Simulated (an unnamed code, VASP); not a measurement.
# AlP in two plane-wave programs

Wanted: the spread between two codes on one cell, functional and k mesh. The structure shown is the end of the unnamed-code relaxation below.

Main program and level: unnamed code; plane waves, with VASP 6.6.1 beside it; PBE.

**1. Starting point**

The structure is tetragonal, space group I-4m2 (No. 119). The conventional cell has a = 3.907 Å, b = 3.907 Å, c = 5.452 Å, α = 90.00°, β = 90.00°, γ = 90.00°. Nearest to Al lie 4 P at 2.38 Å. Nearest to P lie 4 Al at 2.38 Å. Farther neighbours are not listed.

Coordinates:

```cif
data_structure
_symmetry_space_group_name_H-M 'I-4m2'
_symmetry_Int_Tables_number 119
_cell_length_a 3.9071
_cell_length_b 3.9071
_cell_length_c 5.4521
_cell_angle_alpha 90.000
_cell_angle_beta 90.000
_cell_angle_gamma 90.000
_cell_volume 83.23
loop_
_atom_site_label
_atom_site_type_symbol
_atom_site_symmetry_multiplicity
_atom_site_Wyckoff_symbol
_atom_site_fract_x
_atom_site_fract_y
_atom_site_fract_z
_atom_site_occupancy
Al1 Al 2 a 0.00000 0.00000 0.00000 1
P1 P 2 d 0.50000 0.00000 0.25000 1
```

**2. The unnamed code: relaxation, PBE**

The unnamed code runs on its PAW soft_1 files.

This run makes the geometry at which the two programs are then compared.

input.yaml reads:

```yaml
crystal:
  lattice:
    - [0.0, 2.7535785374, 2.726042752]
    - [2.7535785374, 0.0, 2.726042752]
    - [2.7535785374, 2.7535785374, 0.0]
  atoms:
    - { symbol: Al, position: [0.0, 0.0, 0.0] }
    - { symbol: P, position: [0.75, 0.75, 0.75] }
  conventional_axes: [[-1, 1, 1], [1, -1, 1], [1, 1, -1]]
kpoints:
  mp_grid: { grid: [12, 12, 12] }
hamiltonian:
  xc: pbe
  pseudopotentials: { kind: paw, paw: { folder: soft_1 } }
scf:
  occupations: { method: fixed }
output:
  forces: true
  stress: true
  eigenvalues: true
relax:
  adjacent_minimum: "off"
  f_tol: 0.001
  max_steps: 60
  cell: { stress_tol: 0.01, fix: [c, angles] }
```

On the command line:

```sh
$ dft run input.yaml --threads 4 --pin off --max-ram 10240MiB --backend cpu --events-out ev --progress --plain --runs-dir out
```

Numbers of over 12 decimals in the logs are rounded to 6 here.

The program printed:

```text
Engine: dft, aarch64-unknown-linux-gnu
Pseudopotentials: kind: paw
Pseudopotential: Al, paw, valence charge 3, recommended cutoff 420 eV (normal), soft_1/Al.paw
Pseudopotential: P, paw, valence charge 5, recommended cutoff 420 eV (normal), soft_1/P.paw
Functional definition: PBE
  parameter kappa = 0.804
  parameter beta = 0.066725
  exchange = pbe_x(kappa = kappa, mu = beta*pi^2/3)
  correlation = pbe_c(beta = beta)
Crystal: 2 atoms, lattice volume = 41.339 Å³
Basis set: ecut = 420 eV, 853 PW (Γ), exchange–correlation on 54×54×54 points (8 copies of the dense FFT grid, shifted against one another)
Bands: 8, of which v1, the nominal top of the filled ones, is band 4 counted from 1 (3 counted from 0)
Symmetry: 8 space group operations
Space group: I-4m2 (ITA 119), of the structure as read, at distance tolerance 3.5e-5 Å
k-points: 163 of 1728 (time reversal used)
Non-local potential: Al, projectors of the file, l = 0: 2, l = 1: 2, l = 2: 1
Non-local potential: P, projectors of the file, l = 0: 2, l = 1: 2, l = 2: 1
PAW form: soft (Blöchl's): semilocal exchange-correlation on the pseudo side does not see the compensation charge
PAW one-centre angular grid: Al, 110 points (default); XC on 64 Gauss nodes
PAW one-centre angular grid: P, 110 points (default); XC on 64 Gauss nodes
Initial density: superposition of atomic densities (chi_scale 0.1, normalization cell, long waves kept (reshape's long-wave potential 0.00 eV rms))
Initial wavefunctions: pseudopotential atomic-orbital guess
Functional: x = pbe(κ = 0.804, μ = 0.219515), c = pbe(β = 0.066725)
SCF iter   1: F=—  HF=-1294.713630 eV  |F-HF|=—  |Δ(HF+E_count)|=         —  Δρ=4.40e-2  dr2=1.05e0  ethr=3.10e-3  ⟨swp⟩=5.3  Hψ=9638  notcnv=0  defer=309
preconditioner: auto → none  [insulator: Δε(μ)=2.113 eV  Ē_g=10.142 eV  n_scr=8 (ndim 8)  ℏωp=16.3 eV  f_vac=0.000  ε∞_Penn≈3.6]
SCF iter   2: F=—  HF=-1294.459381 eV  |F-HF|=—  |Δ(HF+E_count)|=   2.54e-1  Δρ=1.87e-2  dr2=1.02e-1  ethr=3.10e-3  ⟨swp⟩=3.3  Hψ=3712  notcnv=0  defer=302
SCF iter   3: F=—  HF=-1294.445357 eV  |F-HF|=—  |Δ(HF+E_count)|=   1.40e-2  Δρ=6.36e-3  dr2=1.35e-2  ethr=1.27e-3  ⟨swp⟩=1.8  Hψ=1521  notcnv=0  defer=309
SCF iter   4: F=—  HF=-1294.444138 eV  |F-HF|=—  |Δ(HF+E_count)|=   1.22e-3  Δρ=4.83e-4  dr2=8.43e-5  ethr=1.68e-4  ⟨swp⟩=3.0  Hψ=2036  notcnv=0  defer=324
SCF iter   5: F=—  HF=-1294.444202 eV  |F-HF|=—  |Δ(HF+E_count)|=   6.38e-5  Δρ=6.58e-5  dr2=1.32e-6  ethr=1.05e-6  ⟨swp⟩=2.0  Hψ=2232  notcnv=0  defer=318
SCF iter   6: F=-1294.444203 eV  HF=-1294.444203 eV  |F-HF|=5.36e-9  |Δ(HF+E_count)|=   9.67e-7  Δρ=1.33e-5  dr2=5.24e-8  ethr=1.25e-9  ⟨swp⟩=9.8  Hψ=11069  notcnv=0
SCF 1 converged in 6 iterations: F = -1294.444203 eV  dr2 = 5.24e-8
  greatest PAW one-centre occupation: 0.773 electrons in one spin orbital (limit 2), on the P atom at site 1 (counted from 0), in its partial waves of l = 0
relax step   1: F+E_penalty+E_count = -1294.44420309 eV  Δ(F+E_penalty+E_count) = +0.000e0 eV  max|allowed force component| = 9.714e-17 eV/Å  Δτ_max = 0.0000 Å  P = +0.851 GPa  Ω = 41.339 Å³  fix = [c, alpha, beta, gamma]  reactions: c +1.270 GPa  (6 SCF iters, dr2 threshold 1.00e-7 eV, accepted)
[...]
relax step   2: F+E_penalty+E_count = -1294.44470538 eV  Δ(F+E_penalty+E_count) = -5.023e-4 eV  max|allowed force component| = 3.816e-17 eV/Å  Δτ_max = 0.0000 Å  P = +0.414 GPa  Ω = 41.549 Å³  energy of the carried Pulay correction = -1.795e-5 eV  fix = [c, alpha, beta, gamma]  reactions: c +0.938 GPa  (4 SCF iters, dr2 threshold 2.00e-7 eV, accepted)
[...]
relax step   3: F+E_penalty+E_count = -1294.44473152 eV  Δ(F+E_penalty+E_count) = -2.614e-5 eV  max|allowed force component| = 7.633e-17 eV/Å  Δτ_max = 0.0000 Å  P = +0.280 GPa  Ω = 41.615 Å³  energy of the carried Pulay correction = -2.354e-5 eV  fix = [c, alpha, beta, gamma]  reactions: c +0.837 GPa  (4 SCF iters, dr2 threshold 5.80e-8 eV, accepted)
[...]
relax step   4: F+E_penalty+E_count = -1294.44475682 eV  Δ(F+E_penalty+E_count) = -2.530e-5 eV  max|allowed force component| = 6.939e-17 eV/Å  Δτ_max = 0.0000 Å  P = +0.281 GPa  Ω = 41.615 Å³  fix = [c, alpha, beta, gamma]  reactions: c +0.837 GPa  stress off target by 3.50e-3 GPa on what of the cell is left free  SCF on the basis re-selected at this cell (its energy is not comparable with the rows above)  (6 SCF iters)
basis re-selected at this cell: Δ(F+E_penalty+E_count) = -2.530e-5 eV, ΔP = +0.001 GPa vs the last step (what re-selecting the basis moved, of the pressure what is left beyond the Pulay correction that the steps carried, after the strain that the cell walked since its last selection, with what the two solves' SCF thresholds leave and, on support functions, any second-order correction that the steps lacked; it is no m [...]
SCF converged after 6 iterations
Free energy (F): -1294.444757 eV
Harris-Foulkes:  -1294.444757 eV  (|F-HF|=4.55e-13)
Internal energy: -1294.444757 eV  (E = F + TS)
E sigma→0 (E₀):  -1294.444757 eV
Fermi energy:    4.860189 eV
--- Per-component energies (eV) ---
  E_band       = 3.464020
  E_kinetic    = 91.505925
  E_local      = -80.027611  (includes V_loc(G=0)·N_el)
  E_nonlocal   = 42.446596
  E_hartree    = 25.488164
  E_xc         = -110.655310
  E_vxc        = -90.211270  (∫ρ·V_xc dr)
  E_paw        = -1027.680511  (= ΣΔE_a)
  E_vpaw       = -11.225948  (= ΣTr[D̂ρ^β])
  E_aug_tail   = -0.000002  (compensation charges beyond the density's cutoff)
  E_ewald      = -235.522008
  E_smearing   = -0.000000  (= −TS)
  E_closure    = 0.000000  (closes the sum)
  Σ components = -1294.444757   (vs F -1294.444757, Δ=0.00e0)
--- Forces (eV/Å), atoms counted from 1 ---
  atom   1  Al    -0.00000000     0.00000000     0.00000000
  atom   2  P      0.00000000    -0.00000000    -0.00000000
  max |Σ_I F_I| component: 6.94e-17 eV/Å
--- Stress (GPa, compression-positive) ---
        0.003503       0.000000      -0.000000
        0.000000       0.003503      -0.000000
       -0.000000      -0.000000       0.837492
  P = ⅓ Tr σ = 0.2815 GPa (2.815 kbar)
--- Band table (eV; the first three rows and the last of 163) ---
  k-point 0: bands = ["-6.5518", "4.7986", "4.7986", "4.8602", "7.9353", "9.3409", "9.3579", "9.3579"]
  k-point 1: bands = ["-6.4766", "4.1891", "4.7273", "4.7752", "8.2992", "9.4597", "9.4919", "9.5034"]
  k-point 2: bands = ["-6.2569", "2.9669", "4.5522", "4.6132", "8.3401", "9.7722", "9.7791", "10.3640"]
  k-point 162: bands = ["-4.2586", "-0.3482", "2.7065", "2.7065", "6.3994", "7.2155", "15.6682", "15.6682"]
--- Relaxed structure (3 steps of the walk, 3 accepted, 1 SCFs on fresh bases) ---
  F+E_penalty+E_count = -1294.44475682 eV   max|allowed force component| = 6.939e-17 eV/Å   (the final SCF, on the basis selected at the relaxed cell)
  cell:  # Å, volume = 41.6150 Å³
    - [0, 2.762764, 2.726042752]
    - [2.762764, 0, 2.726042752]
    - [2.762764, 2.762764, 0]
  atoms:
    - { symbol: Al, position: [0, 0, 0] }
    - { symbol: P, position: [0.750000, 0.750000, 0.750000] }
```

Wall time 5.4 s (4 threads of Arm Neoverse V2, shared host); peak memory 0.4 GiB.

**3. VASP: single point, PBE, pair 1**

The same cell, functional and mesh now go to VASP, with its own data sets.

Lines of VASP's logs that name or quote its potential files are left out.

INCAR reads:

```
SYSTEM = AlP
PREC = Accurate
ENCUT = 500
EDIFF = 1E-06
NELM = 120
ISMEAR = 0
SIGMA = 0.01
LREAL = .FALSE.
ALGO = Normal
GGA = PE
NBANDS = 10
LORBIT = 11
LWAVE = .FALSE.
LCHARG = .FALSE.
ISIF = 2
LASPH = .TRUE.
GGA_COMPAT = .FALSE.
EFERMI = MIDGAP
KPAR = 2
```

POSCAR reads:

```
AlP
1.0
    0.0000000000      2.7627642499      2.7260427520
    2.7627642499      0.0000000000      2.7260427520
    2.7627642499      2.7627642499      0.0000000000
Al P
1 1
Direct
    0.0000000000      0.0000000000      0.0000000000
    0.7500000000      0.7500000000      0.7500000000
```

KPOINTS reads:

```
Automatic mesh
0
Gamma
12 12 12
0 0 0
```

PAW data sets: Al and P (PBE family, release 64).

On the command line:

```sh
$ mpirun -np 2 vasp_std
```

The program printed:

```text
[banner, memory and clock lines left out]
running    2 mpi-ranks, on    1 nodes
 distrk:  each k-point on    1 cores,    2 groups
 distr:  one band on    1 cores,    1 groups

 POSCAR found type information on POSCAR AlP
 POSCAR found :  2 types and       2 ions
 LDA part: xc-table for (Slater+PW92), standard interpolation
 POSCAR, INCAR and KPOINTS ok, starting setup
 FFT: planning ... GRIDC
 FFT: planning ... GRID_SOFT
 FFT: planning ... GRID
 WAVECAR not read
 entering main loop
       N       E                     dE             d eps       ncg     rms          rms(c)
DAV:   1     0.113460587351E+02    0.11346E+02   -0.30558E+03  3300   0.588E+02
DAV:   2    -0.989594398791E+01   -0.21242E+02   -0.20290E+02  4434   0.890E+01
DAV:   3    -0.107119886211E+02   -0.81604E+00   -0.81470E+00  4060   0.179E+01
DAV:   4    -0.107189542386E+02   -0.69656E-02   -0.69649E-02  3998   0.199E+00
DAV:   5    -0.107190700890E+02   -0.11585E-03   -0.11585E-03  4030   0.235E-01    0.442E+00
DAV:   6    -0.104164444055E+02    0.30263E+00   -0.65478E-01  3594   0.320E+00    0.281E+00
DAV:   7    -0.103761097949E+02    0.40335E-01   -0.21701E-01  3910   0.202E+00    0.142E+00
DAV:   8    -0.103765319447E+02   -0.42215E-03   -0.15351E-02  3606   0.649E-01    0.236E-01
DAV:   9    -0.103764637828E+02    0.68162E-04   -0.71091E-04  3630   0.158E-01    0.991E-02
DAV:  10    -0.103766354119E+02   -0.17163E-03   -0.27508E-04  3626   0.945E-02    0.154E-02
DAV:  11    -0.103766368832E+02   -0.14713E-05   -0.30475E-05  4318   0.249E-02    0.899E-03
DAV:  12    -0.103766375740E+02   -0.69080E-06   -0.13983E-06  3480   0.786E-03
   1 F= -.10376638E+02 E0= -.10376638E+02  d E =0.000000E+00
```

Parts of OUTCAR (step 3):

```text
ion  position               nearest neighbor table
   1  0.000  0.000  0.000-   2 2.38   2 2.38   2 2.38   2 2.38
   2  0.750  0.750  0.750-   1 2.38   1 2.38   1 2.38   1 2.38

  LATTYP: Found a body centered tetragonal cell.
 ALAT       =     3.9071386718
 C/A-ratio  =     1.3954164318

 Subroutine GETGRP returns: Found  8 space group operations
 (whereof  8 operations were pure point group operations)

The static configuration has the point symmetry D_2d.

 Found    163 irreducible k-points:

   k-points           NKPTS =    163   k-points in BZ     NKDIM =    163   number of bands    NBANDS=     10

   dimension x,y,z NGX =    28 NGY =   28 NGZ =   28
   dimension x,y,z NGXF=    56 NGYF=   56 NGZF=   56

   ENCUT  =  500.0 eV  36.75 Ry    6.06 a.u.   7.08  7.08  7.12*2*pi/ulx,y,z

   NELECT =       8.0000    total number of electrons

 k-points in reciprocal lattice and weights: Automatic mesh
   0.00000000  0.00000000  0.00000000       0.001
   0.08333333  0.00000000  0.00000000       0.005
   0.16666667  0.00000000  0.00000000       0.005
   0.25000000  0.00000000  0.00000000       0.005
   0.33333333  0.00000000  0.00000000       0.005
   0.41666667  0.00000000  0.00000000       0.005
   0.50000000  0.00000000  0.00000000       0.002
   0.08333333  0.08333333  0.00000000       0.001
   0.16666667  0.08333333  0.00000000       0.005
[...]
-0.33333333  0.16666667  0.50000000       0.002
  -0.25000000  0.25000000  0.50000000       0.001

 average (electrostatic) potential at core
       1 -75.2977       2 -82.7898

 E-fermi :   5.1864

 k-point     1 :       0.0000    0.0000    0.0000
  band No.  band energies     occupation
      1      -7.0015      2.00000
      2       4.3562      2.00000
      3       4.3562      2.00000
      4       4.4176      2.00000
      5       7.4900      0.00000
      6       8.8967      0.00000
      7       8.9139      0.00000
      8       8.9139      0.00000
      9      13.0677      0.00000
    ...

 k-point     2 :       0.0833    0.0000    0.0000
  band No.  band energies     occupation
      1      -6.9263      2.00000
      2       3.7456      2.00000
      3       4.2846      2.00000
      4       4.3323      2.00000
      5       7.8537      0.00000
      6       9.0161      0.00000
      7       9.0485      0.00000
      8       9.0601      0.00000
      9      12.8117      0.00000
    ...

 k-point     3 :       0.1667    0.0000    0.0000
  band No.  band energies     occupation
      1      -6.7063      2.00000
      2       2.5221      2.00000
      3       4.1088      2.00000
      4       4.1698      2.00000
      5       7.8941      0.00000
      6       9.3302      0.00000
      7       9.3370      0.00000
      8       9.9218      0.00000
      9      12.4826      0.00000
    ...

  Total       -0.0165195     -0.0165195      0.2009073      0.0000000      0.0000000      0.0000000
  in kB       -0.6360016     -0.6360016      7.7349236      0.0000000      0.0000000      0.0000000
  external PRESSURE =       2.1543068 kB  Pullay stress =       0.0000000 kB

  energy-cutoff  :      500.00
  volume of cell :       41.62
      direct lattice vectors                 reciprocal lattice vectors
     0.000000000  2.762764250  2.726042752    -0.180978163  0.180978163  0.183416052
     2.762764250  0.000000000  2.726042752     0.180978163 -0.180978163  0.183416052
     2.762764250  2.762764250  0.000000000     0.180978163  0.180978163 -0.183416052

 POSITION                                       TOTAL-FORCE (eV/Angst)
 -----------------------------------------------------------------------------------
      0.00000      0.00000      0.00000        -0.000000     -0.000000      0.000000
      4.14415      4.14415      4.08906         0.000000      0.000000      0.000000
 -----------------------------------------------------------------------------------
    total drift:                                0.000000      0.000000      0.000000

  FREE ENERGIE OF THE ION-ELECTRON SYSTEM (eV)
  ---------------------------------------------------
  free  energy   TOTEN  =       -10.3766375740 eV

  energy  without entropy=      -10.3766375740  energy(sigma->0) =      -10.37663757

 total charge
# of ion       s       p       d       tot
------------------------------------------
    1        0.394   0.376   0.000   0.770
    2        1.010   1.582   0.000   2.592
--------------------------------------------------
tot          1.405   1.958   0.000   3.362

[... 3 further parts left out ...]
```

The run ends at a pressure of 0.22 GPa.

**4. Differences**

Known differences besides the potentials themselves: fixed occupations in the unnamed code, narrow Gaussian smearing in VASP; the cutoff is 420 eV in the unnamed code and 500 eV in VASP; the unnamed code's pressure holds a Pulay correction, VASP's none. Total energies have different zeros and are not compared.

Both answers:

| quantity | unnamed code | VASP | difference |
| --- | --- | --- | --- |
| pressure (GPa) | 0.28 | 0.22 | +0.07 |
| gap on the k mesh (eV) | 1.539 | 1.538 | +0.002 |

A gap on the mesh is an upper bound, since the band edges may lie between its points.

**5. The unnamed code: relaxation, PBE**

This run makes the geometry at which the two programs are then compared. The cell compared in this pair holds 41.48 Å³, against 41.62 Å³ for the pair before.

The structure compared here is the end of the unnamed-code relaxation.

Edit input.yaml of step 2 so:

```diff
@@ -2,5 +2,5 @@
   lattice:
-    - [0.0, 2.7535785374, 2.726042752]
-    - [2.7535785374, 0.0, 2.726042752]
-    - [2.7535785374, 2.7535785374, 0.0]
+    - [0.0, 2.7627642499, 2.6985069666]
+    - [2.7627642499, 0.0, 2.6985069666]
+    - [2.7627642499, 2.7627642499, 0.0]
   atoms:
```

On the command line:

```sh
$ dft run input.yaml --threads 4 --pin off --max-ram 10240MiB --backend cpu --events-out ev --progress --plain --runs-dir out
```

The program printed:

```text
[...]
Crystal: 2 atoms, lattice volume = 41.195 Å³
Basis set: ecut = 420 eV, 829 PW (Γ), exchange–correlation on 54×54×54 points (8 copies of the dense FFT grid, shifted against one another)
Bands: 8, of which v1, the nominal top of the filled ones, is band 4 counted from 1 (3 counted from 0)
Symmetry: 8 space group operations
[...]
k-points: 163 of 1728 (time reversal used)
[...]
P = ⅓ Tr σ = 0.5457 GPa (5.457 kbar)
--- Band table (eV; the first three rows and the last of 163) ---
[...]
--- Relaxed structure (3 steps of the walk, 3 accepted, 1 SCFs on fresh bases) ---
[...]
cell:  # Å, volume = 41.4753 Å³
    - [0, 2.772160, 2.6985069666]
    - [2.772160, 0, 2.6985069666]
    - [2.772160, 2.772160, 0]
  atoms:
    - { symbol: Al, position: [0, 0, 0] }
    - { symbol: P, position: [0.75, 0.75, 0.75] }
[key lines of the parts left out:]
SCF converged after 6 iterations
Free energy (F): -1294.441506 eV
Fermi energy:    4.932858 eV
```

Wall time 5.4 s (4 threads of Arm Neoverse V2, shared host); peak memory 0.39 GiB.

**6. VASP: single point, PBE, pair 2**

The same cell, functional and mesh now go to VASP, with its own data sets.

INCAR is that of step 3.

POSCAR reads:

```
AlP
1.0
    0.0000000000      2.7721595288      2.6985069666
    2.7721595288      0.0000000000      2.6985069666
    2.7721595288      2.7721595288      0.0000000000
Al P
1 1
Direct
    0.0000000000      0.0000000000      0.0000000000
    0.7500000000      0.7500000000      0.7500000000
```

KPOINTS is that of step 3.

On the command line:

```sh
$ mpirun -np 2 vasp_std
```

The program printed:

```text
[... set-up lines as in an earlier step ...]
 entering main loop
       N       E                     dE             d eps       ncg     rms          rms(c)
DAV:   1     0.113355633751E+02    0.11336E+02   -0.30608E+03  3292   0.591E+02
DAV:   2    -0.990011982699E+01   -0.21236E+02   -0.20356E+02  4418   0.906E+01
DAV:   3    -0.107108146141E+02   -0.81069E+00   -0.80904E+00  4166   0.178E+01
DAV:   4    -0.107170705399E+02   -0.62559E-02   -0.62553E-02  4048   0.183E+00
[...]
DAV:  10    -0.103734257659E+02   -0.16942E-03   -0.27047E-04  3626   0.939E-02    0.150E-02
DAV:  11    -0.103734272918E+02   -0.15260E-05   -0.30157E-05  4272   0.249E-02    0.917E-03
DAV:  12    -0.103734279653E+02   -0.67350E-06   -0.14013E-06  3472   0.783E-03
   1 F= -.10373428E+02 E0= -.10373428E+02  d E =0.000000E+00
```

(Continued in part 2 of 2.)

[Lines on the potential files, build, host, timing and source positions are cut from VASP's logs without a mark.]

[Logs are printed without paths, hosts, clocks, repeated set-up lines and the standing remarks that a program may print on its own settings, such as how far it seeks lower states.]

[Hosts, paths, dates, database ids (printed as entryN), source tags and the programs' standing remarks are cut or masked in the printed files.]

[VASP runs that did not converge can be left out without a line of their own.]
